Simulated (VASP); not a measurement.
A run of VASP 6.6.1 is set up as follows.

The input INCAR:

```
SYSTEM = Sb15Au8
ALGO = Fast ; EDIFF = 1E-7
ENCUT = 520 ; GGA = PE
ISIF = 2 ; ISMEAR = 1
LASPH = .True. ; LCHARG = .True.
LELF = .True. ; LREAL = Auto
LVHAR = .True. ; LWAVE = .False.
NBANDS = 98 ; NELM = 100
PREC = Accurate ; SIGMA = 0.15
```

File KPOINTS:

```
k-points
0
Gamma
  2 2 2
  0 0 0
```

POSCAR

```
Sb15Au8
1.0
    0.0000000000      6.5955720000      6.5955720000
    6.5955720000      0.0000000000      6.5955720000
    6.5955720000      6.5955720000      0.0000000000
Au Sb
8 15
Direct
    0.0085985719     -0.0090705552     -0.0093440721
    0.0085923556     -0.0090678261      0.5104069063
   -0.0305043293      0.5045576790      0.0132686748
    0.0063323545      0.5053039372      0.4944875896
    0.4942089935     -0.0068330692      0.0066159539
    0.4949704135      0.0300672936      0.4877799833
    0.4794473474      0.5200988633     -0.0063789009
    0.4794493942      0.5201018198      0.5074554565
    0.1187881809      0.1249144123      0.1284502694
    0.6048401109      0.3946040616      0.2505871363
    0.1355310805      0.1415125178      0.6117625583
    0.3597013269      0.3804751127      0.8802203964
    0.1234808747      0.6157045970      0.1355362355
    0.3837783895      0.8760686715      0.3655635933
    0.1234812538      0.6157313573      0.6258702808
    0.3838053015      0.8760634407      0.8751846694
    0.6188426872      0.1366379595      0.1161134319
    0.8628717115      0.3807068591      0.3849096788
    0.6188487519      0.1366356853      0.6290060210
    0.8628662533      0.3807126205      0.8721124567
    0.8746342243      0.8807099672      0.3726284847
    0.6190491136      0.6398342706      0.6208673031
    0.8580267943      0.8639688112      0.8892870095
```

Potentials or basis: VASP PAW PBE potentials, release 64 (Au, Sb).

Run with:

```console
$ cat potpaw_PBE.64/Au/POTCAR potpaw_PBE.64/Sb/POTCAR > POTCAR
$ mpirun -np 1 vasp_std > vasp.out
```

Question: Estimate the largest force.

Answer: 0.034 eV/Å.

Question: Predict the pressure.

Answer: 8.3 GPa.

Forces on the atoms (eV/Å):
```
Au   0.025  0.000  0.000
Au   0.000 -0.025  0.000
Au   0.001  0.000 -0.014
Au   0.010 -0.010  0.002
Au   0.010 -0.010 -0.002
Au   0.001  0.000  0.015
Au  -0.025 -0.022  0.000
Au   0.022  0.025  0.001
Sb  -0.007  0.009  0.002
Sb  -0.008  0.009 -0.003
Sb  -0.006  0.006  0.002
Sb  -0.010  0.008  0.014
Sb   0.007  0.000 -0.010
Sb   0.000 -0.005  0.009
Sb   0.002 -0.007 -0.011
Sb   0.006 -0.001  0.009
Sb   0.014  0.016  0.018
Sb  -0.017 -0.015 -0.018
Sb  -0.018 -0.017  0.018
Sb   0.015  0.016 -0.018
Sb  -0.007  0.009 -0.001
Sb  -0.009  0.007 -0.010
Sb  -0.004  0.005 -0.001
```

Caveat: the k mesh is coarse (spacing up to 0.41 Å⁻¹), so the values aren't converged. Spin-orbit coupling is left out, which matters for the levels of Au, Sb.

The PBE single point behind this (23 atoms in its input) needed 14 min (wall time) on one MPI rank of Intel Xeon Platinum 8559C (Emerald Rapids). The host was shared with other jobs, which can slow a run.
